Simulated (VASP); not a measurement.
## Fe2B: what a Hubbard U does to the moments

Aim: follow the moments of Fe2B as U grows. The starting structure is a measured crystal structure from the Crystallography Open Database. The reference starts from ferromagnetic moments.

Method: Kohn-Sham DFT with plane waves and PAW; PBEsol, PBEsol+U (Fe d 1 eV), PBEsol+U (Fe d 2 eV) and PBEsol+U (Fe d 4 eV), in VASP 6.6.1.

The database entry behind the starting cell differs from later determinations by our own check (0.1 to 0.3 % short, probably kX units), so it need not match the best structure at ambient conditions.

### Step 1. Starting point

It takes space group I4/mcm (No. 140, tetragonal). The conventional cell has a = 5.099 Å, b = 5.099 Å, c = 4.240 Å, α = 90.00°, β = 90.00°, γ = 90.00°. Fe has 4 B at 2.18 Å and 3 Fe at 2.41 to 2.43 Å nearest. Nearest to B lie 2 B at 2.12 Å and 8 Fe at 2.18 Å. Farther neighbours are not listed.

### Step 2. Run with PBEsol

PBEsol restores the gradient expansion of exchange and is tuned for the cells of solids.

Input file INCAR:

```
SYSTEM = Fe2B
PREC = Accurate
ENCUT = 400
EDIFF = 1E-06
NELM = 150
ISMEAR = 1
SIGMA = 0.15
LREAL = .FALSE.
ALGO = Normal
GGA = PS
NBANDS = 28
ISPIN = 2
MAGMOM = 3 3 3 3 0 0
LMAXMIX = 4
LORBIT = 11
LWAVE = .FALSE.
LCHARG = .FALSE.
KPAR = 4
```

Input file POSCAR:

```
Fe2B
1.0
   -2.5495000000      2.5495000000      2.1200000000
    2.5495000000     -2.5495000000      2.1200000000
    2.5495000000      2.5495000000     -2.1200000000
Fe B
4 2
Direct
    0.6670000000      0.8330000000      0.5000000000
    0.8330000000      0.3330000000      0.1660000000
    0.3330000000      0.1670000000      0.5000000000
    0.1670000000      0.6670000000      0.8340000000
    0.2500000000      0.2500000000      0.0000000000
    0.7500000000      0.7500000000      0.0000000000
```

Input file KPOINTS:

```
Automatic mesh
0
Gamma
10 10 10
0 0 0
```

PAW data sets: Fe and B (PBE family, release 64).

Command:

```
> mpirun -np 4 vasp_std
```

The program printed:

```text
[banner, memory and clock lines left out]
running    4 mpi-ranks, on    1 nodes
 distrk:  each k-point on    1 cores,    4 groups
 distr:  one band on    1 cores,    1 groups

 POSCAR found type information on POSCAR FeB
 POSCAR found :  2 types and       6 ions
|                                                                             |
|               ----> ADVICE to this user running VASP <----                  |
|                                                                             |
|     You enforced a specific xc type in the INCAR file but a different       |
|     [... a line on the potential file left out ...]
|     I HOPE YOU KNOW WHAT YOU ARE DOING!                                     |
|                                                                             |

 LDA part: xc-table for (Slater+PW92), standard interpolation
 POSCAR, INCAR and KPOINTS ok, starting setup
 FFT: planning ... GRIDC
 FFT: planning ... GRID_SOFT
 FFT: planning ... GRID
 WAVECAR not read
 entering main loop
       N       E                     dE             d eps       ncg     rms          rms(c)
DAV:   1     0.242402586195E+03    0.24240E+03   -0.13960E+04 11424   0.141E+03
DAV:   2    -0.399855503280E+02   -0.28239E+03   -0.26809E+03 11428   0.338E+02
DAV:   3    -0.602549528942E+02   -0.20269E+02   -0.18588E+02 13540   0.111E+02
DAV:   4    -0.611766147887E+02   -0.92166E+00   -0.90326E+00 15228   0.230E+01
DAV:   5    -0.611976750248E+02   -0.21060E-01   -0.21024E-01 14568   0.304E+00    0.338E+01
DAV:   6    -0.560625463618E+02    0.51351E+01   -0.10368E+02 15820   0.134E+02    0.199E+01
DAV:   7    -0.519122337054E+02    0.41503E+01   -0.21738E+01 14000   0.671E+01    0.889E+00
DAV:   8    -0.519344386776E+02   -0.22205E-01   -0.14167E+00 13336   0.812E+00    0.328E+00
DAV:   9    -0.518588484191E+02    0.75590E-01   -0.14787E-01 14960   0.494E+00    0.107E+00
DAV:  10    -0.518515679051E+02    0.72805E-02   -0.12353E-02 13996   0.916E-01    0.379E-01
DAV:  11    -0.518506122801E+02    0.95562E-03   -0.17260E-03 12424   0.450E-01    0.961E-02
DAV:  12    -0.518506143337E+02   -0.20536E-05   -0.81730E-05 15232   0.813E-02    0.377E-02
DAV:  13    -0.518506176024E+02   -0.32687E-05   -0.22283E-05 15800   0.392E-02    0.148E-02
DAV:  14    -0.518506180532E+02   -0.45078E-06   -0.30255E-06  9076   0.217E-02
   1 F= -.51850618E+02 E0= -.51850656E+02  d E =0.112672E-03  mag=     7.4301
```

Wall time 39 s (4 MPI ranks of AMD EPYC 9R45, shared host); peak memory 1.1 GiB; 2.5 min of CPU time.

Lines that name or quote the potential files are left out of all logs, and their timing lines are given in words.

From OUTCAR (step 2):

```text
ion  position               nearest neighbor table
   1  0.667  0.833  0.500-   5 2.18   6 2.18   6 2.18   5 2.18   3 2.41   3 2.43   3 2.43   4 2.69
                             2 2.69   2 2.69   4 2.69   4 2.72   2 2.72   4 2.72   2 2.72
   2  0.833  0.333  0.166-   5 2.18   6 2.18   6 2.18   5 2.18   4 2.41   4 2.43   4 2.43   1 2.69
                             3 2.69   3 2.69   1 2.69   3 2.72   1 2.72   3 2.72   1 2.72
   3  0.333  0.167  0.500-   6 2.18   5 2.18   5 2.18   6 2.18   1 2.41   1 2.43   1 2.43   2 2.69
                             4 2.69   4 2.69   2 2.69   2 2.72   4 2.72   4 2.72   2 2.72
   4  0.167  0.667  0.834-   6 2.18   5 2.18   5 2.18   6 2.18   2 2.41   2 2.43   2 2.43   3 2.69
                             1 2.69   1 2.69   3 2.69   3 2.72   1 2.72   1 2.72   3 2.72
   5  0.250  0.250  0.000-   6 2.12   6 2.12   2 2.18   3 2.18   4 2.18   2 2.18   3 2.18   4 2.18
                             1 2.18   1 2.18
   6  0.750  0.750  0.000-   5 2.12   5 2.12   1 2.18   2 2.18   4 2.18   3 2.18   1 2.18   3 2.18
                             4 2.18   2 2.18

  LATTYP: Found a body centered tetragonal cell.
 ALAT       =     5.0990000000
 C/A-ratio  =     0.8315355952

 Subroutine GETGRP returns: Found 16 space group operations
 (whereof  8 operations were pure point group operations)

The static configuration has the point symmetry C_4h.
 The point group associated with its full space group is D_4h.

 Found    102 irreducible k-points:

   k-points           NKPTS =    102   k-points in BZ     NKDIM =    102   number of bands    NBANDS=     28

   dimension x,y,z NGX =    28 NGY =   28 NGZ =   28
   dimension x,y,z NGXF=    56 NGYF=   56 NGZF=   56

   ENCUT  =  400.0 eV  29.40 Ry    5.42 a.u.   6.82  6.82  6.82*2*pi/ulx,y,z

   NELECT =      38.0000    total number of electrons

 k-points in reciprocal lattice and weights: Automatic mesh
   0.00000000  0.00000000  0.00000000       0.001
   0.10000000  0.00000000 -0.00000000       0.008
   0.20000000  0.00000000 -0.00000000       0.008
   0.30000000  0.00000000  0.00000000       0.008
   0.40000000  0.00000000  0.00000000       0.008
   0.50000000  0.00000000 -0.00000000       0.004
   0.10000000  0.10000000 -0.00000000       0.008
   0.20000000  0.10000000 -0.00000000       0.016
   0.30000000  0.10000000 -0.00000000       0.016
[...]
-0.40000000 -0.40000000  0.40000000       0.002
   0.50000000  0.50000000  0.50000000       0.001

 average (electrostatic) potential at core
       1 -42.3034       2 -42.3034       3 -42.3034       4 -42.3034       5 -26.0191
       6 -26.0191

 E-fermi :   6.8814

 spin component 1
 k-point     1 :       0.0000    0.0000    0.0000
  band No.  band energies     occupation
    ...
     17       5.0688      1.00000
     18       5.3019      1.00000
     19       5.8666      1.00000
     20       5.8666      1.00000
     21       6.3082      1.00000
     22       7.2854     -0.00047
     23       8.3606     -0.00000
     24       8.3606     -0.00000
     25       9.8618     -0.00000
     26       9.8618     -0.00000
    ...

 k-point     2 :       0.1000    0.0000   -0.0000
  band No.  band energies     occupation
    ...
     17       5.1104      1.00000
     18       5.4160      1.00000
     19       5.8509      1.00000
     20       5.8700      1.00000
     21       6.2523      1.00000
     22       7.2200     -0.00319
     23       8.0867     -0.00000
     24       8.1293     -0.00000
     25       9.6284     -0.00000
     26       9.8987      0.00000
    ...

 k-point     3 :       0.2000    0.0000   -0.0000
  band No.  band energies     occupation
    ...
     17       5.2539      1.00000
     18       5.5872      1.00000
     19       5.8234      1.00000
     20       5.8914      1.00000
     21       6.1092      1.00000
     22       6.8943      0.42738
     23       7.5711     -0.00000
     24       7.9615     -0.00000
     25       8.9261     -0.00000
     26       9.8507     -0.00000
    ...

 k-point     4 :       0.3000    0.0000    0.0000
  band No.  band energies     occupation
    ...
     18       5.6627      1.00000
     19       5.7964      1.00000
     20       5.9251      1.00000
     21       5.9807      1.00000
     22       6.4583      1.00025
     23       7.1212     -0.02311
     24       7.9390     -0.00000
     25       8.1850     -0.00000
     26       9.6431     -0.00000
     27      11.7816      0.00000
    ...

 k-point     5 :       0.4000    0.0000    0.0000
  band No.  band energies     occupation
    ...
     19       5.8802      1.00000
     20       5.9437      1.00000
     21       5.9643      1.00000
     22       6.1819      1.00000
     23       6.7669      0.98003
     24       7.0872     -0.03274
     25       8.4971     -0.00000
     26       9.3116     -0.00000
     27      12.2643      0.00000
     28      12.7161      0.00000

 k-point     6 :       0.5000    0.0000   -0.0000
  band No.  band energies     occupation
    ...
     20       5.9788      1.00000
     21       6.1981      1.00000
     22       6.1981      1.00000
     23       6.5228      1.00186
     24       6.5228      1.00186
     25       8.9096     -0.00000
     26       8.9096     -0.00000
     27      13.0036      0.00000
     28      13.0079      0.00000

  Total       -5.1833210     -5.1833210     -4.2965664      0.0000000      0.0000000      0.0000000
  in kB     -150.6651494   -150.6651494   -124.8895847      0.0000000      0.0000000      0.0000000
  external PRESSURE =    -142.0732945 kB  Pullay stress =       0.0000000 kB

  energy-cutoff  :      400.00
  volume of cell :       55.12
      direct lattice vectors                 reciprocal lattice vectors
    -2.549500000  2.549500000  2.120000000     0.000000000  0.196116886  0.235849057
     2.549500000 -2.549500000  2.120000000     0.196116886  0.000000000  0.235849057
     2.549500000  2.549500000 -2.120000000     0.196116886  0.196116886  0.000000000

 POSITION                                       TOTAL-FORCE (eV/Angst)
 -----------------------------------------------------------------------------------
      1.69797      0.85153      2.12000         0.032711     -0.032711      0.000000
     -0.85153      1.69797      2.12000         0.032711      0.032711      0.000000
      0.85153      1.69797      0.00000        -0.032711      0.032711      0.000000
      3.40103      0.85153      0.00000        -0.032711     -0.032711     -0.000000
      0.00000      0.00000      1.06000        -0.000000      0.000000      0.000000
      0.00000      0.00000      3.18000        -0.000000      0.000000      0.000000
 -----------------------------------------------------------------------------------
    total drift:                               -0.000000     -0.000000      0.000000

  FREE ENERGIE OF THE ION-ELECTRON SYSTEM (eV)
  ---------------------------------------------------
  free  energy   TOTEN  =       -51.8506180532 eV

  energy  without entropy=      -51.8507307252  energy(sigma->0) =      -51.85065561

 total charge
# of ion       s       p       d       tot
------------------------------------------
    1        0.465   0.646   6.333   7.444
    2        0.465   0.646   6.333   7.444
    3        0.465   0.646   6.333   7.444
    4        0.465   0.646   6.333   7.444
    5        0.675   1.118   0.000   1.793
    6        0.675   1.118   0.000   1.793
--------------------------------------------------
tot          3.212   4.820  25.331  33.363

 magnetization (x)
# of ion       s       p       d       tot
------------------------------------------
    1       -0.003  -0.027   1.945   1.915
    2       -0.003  -0.027   1.945   1.915
    3       -0.003  -0.027   1.945   1.915
    4       -0.003  -0.027   1.945   1.915
    5       -0.024  -0.093   0.000  -0.117
    6       -0.024  -0.093   0.000  -0.117
--------------------------------------------------
tot         -0.062  -0.292   7.781   7.427

[... 6 further parts left out ...]
```

The PAW data sets were made with PBE, which is usual practice but a small mismatch for other functionals. At this level the cell is under a tension of 14.2 GPa, so at these settings it is away from equilibrium.

PBEsol: the moments inside the Fe spheres have a mean size of 1.92 μB, and the cell carries 7.43 μB, with no gap.

### Step 3. Run with PBEsol+U (Fe d 1 eV)

The U is chosen by hand, not computed for this crystal, and pushes the named shell towards whole occupations. Against step 2 the input has LDAU = .TRUE., LDAUTYPE = 2, LDAUL = 2 -1, LDAUU = 1 0, LDAUJ = 0 0, LDAUPRINT = 1 and LASPH = .TRUE..

Changes to INCAR since step 2:

```diff
@@ -13,2 +13,9 @@
 MAGMOM = 3 3 3 3 0 0
+LDAU = .TRUE.
+LDAUTYPE = 2
+LDAUL = 2 -1
+LDAUU = 1 0
+LDAUJ = 0 0
+LDAUPRINT = 1
+LASPH = .TRUE.
 LMAXMIX = 4
```

POSCAR is that of step 2.

KPOINTS is that of step 2.

Command:

```
> mpirun -np 4 vasp_std
```

The program printed:

```text
[banner, memory and clock lines left out]
running    4 mpi-ranks, on    1 nodes
[...]
[... a notice as in an earlier step ...]

 LDA part: xc-table for (Slater+PW92), standard interpolation
 POSCAR, INCAR and KPOINTS ok, starting setup
[...]
entering main loop
       N       E                     dE             d eps       ncg     rms          rms(c)
DAV:   1     0.246190428775E+03    0.24619E+03   -0.13998E+04 11424   0.141E+03
DAV:   2    -0.355722816896E+02   -0.28176E+03   -0.26728E+03 11428   0.337E+02
DAV:   3    -0.562046770856E+02   -0.20632E+02   -0.18911E+02 13480   0.112E+02
DAV:   4    -0.571088176924E+02   -0.90414E+00   -0.88812E+00 15216   0.228E+01
[...]
DAV:  13    -0.481715170534E+02   -0.16009E-04   -0.30183E-05 15920   0.400E-02    0.248E-02
DAV:  14    -0.481715215268E+02   -0.44735E-05   -0.87584E-06 13008   0.330E-02    0.145E-02
DAV:  15    -0.481715217371E+02   -0.21031E-06   -0.94889E-07  6396   0.122E-02
   1 F= -.48171522E+02 E0= -.48171066E+02  d E =-.136641E-02  mag=     8.6812
```

It took 42 s on 4 MPI ranks; peak memory 1.1 GiB; 2.7 min of CPU time.

OUTCAR, selected parts (step 3):

```text
  Total       -3.1304018     -3.1304018     -2.7768070      0.0000000     -0.0000000      0.0000000
  in kB      -90.9923284    -90.9923284    -80.7142828      0.0000000     -0.0000000      0.0000000
  external PRESSURE =     -87.5663132 kB  Pullay stress =       0.0000000 kB

 POSITION                                       TOTAL-FORCE (eV/Angst)
 -----------------------------------------------------------------------------------
      1.69797      0.85153      2.12000        -0.054713      0.054713      0.000000
     -0.85153      1.69797      2.12000        -0.054713     -0.054713      0.000000
      0.85153      1.69797      0.00000         0.054713     -0.054713      0.000000
      3.40103      0.85153      0.00000         0.054713      0.054713     -0.000000
      0.00000      0.00000      1.06000         0.000000     -0.000000      0.000000
      0.00000      0.00000      3.18000         0.000000     -0.000000      0.000000
 -----------------------------------------------------------------------------------
    total drift:                               -0.000000     -0.000000      0.000000

  FREE ENERGIE OF THE ION-ELECTRON SYSTEM (eV)
  ---------------------------------------------------
  free  energy   TOTEN  =       -48.1715217371 eV

  energy  without entropy=      -48.1701553239  energy(sigma->0) =      -48.17106627

 magnetization (x)
# of ion       s       p       d       tot
------------------------------------------
    1       -0.005  -0.032   2.297   2.260
    2       -0.005  -0.032   2.297   2.260
    3       -0.005  -0.032   2.297   2.260
    4       -0.005  -0.032   2.297   2.260
    5       -0.029  -0.117   0.000  -0.146
    6       -0.029  -0.117   0.000  -0.146
--------------------------------------------------
tot         -0.077  -0.362   9.189   8.750

[... 2 parts as in an earlier step ...]

[... 1 further part left out ...]
[key lines of the parts left out:]
E-fermi :   6.9191
```

PBEsol+U (Fe d 1 eV): the moments inside the Fe spheres have a mean size of 2.26 μB, and the cell carries 8.68 μB, with no gap.

### Step 4. Run with PBEsol+U (Fe d 2 eV)

Against step 2 the input has LDAU = .TRUE., LDAUTYPE = 2, LDAUL = 2 -1, LDAUU = 2 0, LDAUJ = 0 0, LDAUPRINT = 1 and LASPH = .TRUE..

Changes to INCAR since step 3:

```diff
@@ -16,3 +16,3 @@
 LDAUL = 2 -1
-LDAUU = 1 0
+LDAUU = 2 0
 LDAUJ = 0 0
```

POSCAR is that of step 3.

KPOINTS is that of step 3.

Command:

```
> mpirun -np 4 vasp_std
```

The program printed:

```text
[... set-up lines as in an earlier step ...]
 entering main loop
       N       E                     dE             d eps       ncg     rms          rms(c)
DAV:   1     0.249681338809E+03    0.24968E+03   -0.14037E+04 11424   0.141E+03
DAV:   2    -0.313686525031E+02   -0.28105E+03   -0.26677E+03 11428   0.335E+02
DAV:   3    -0.524280775430E+02   -0.21059E+02   -0.19330E+02 13400   0.114E+02
DAV:   4    -0.533106549436E+02   -0.88258E+00   -0.86839E+00 15112   0.225E+01
[...]
DAV:  14    -0.447521297251E+02   -0.34936E-04   -0.12395E-04 13328   0.957E-02    0.197E-02
DAV:  15    -0.447521314151E+02   -0.16900E-05   -0.18468E-05 12868   0.302E-02    0.119E-02
DAV:  16    -0.447521321842E+02   -0.76914E-06   -0.45559E-06  8956   0.151E-02
   1 F= -.44752132E+02 E0= -.44751713E+02  d E =-.125703E-02  mag=     9.3164
```

Wall time 47 s (4 MPI ranks); peak memory 1.1 GiB.

[end of part 1 of 2]

[Lines on the potential files, build, host, timing and source positions are cut from VASP's logs without a mark.]

[Logs are printed without paths, hosts, clocks, repeated set-up lines and the standing remarks that a program may print on its own settings, such as how far it seeks lower states.]

[Hosts, paths, dates, database ids (printed as entryN), source tags and the programs' standing remarks are cut or masked in the printed files.]
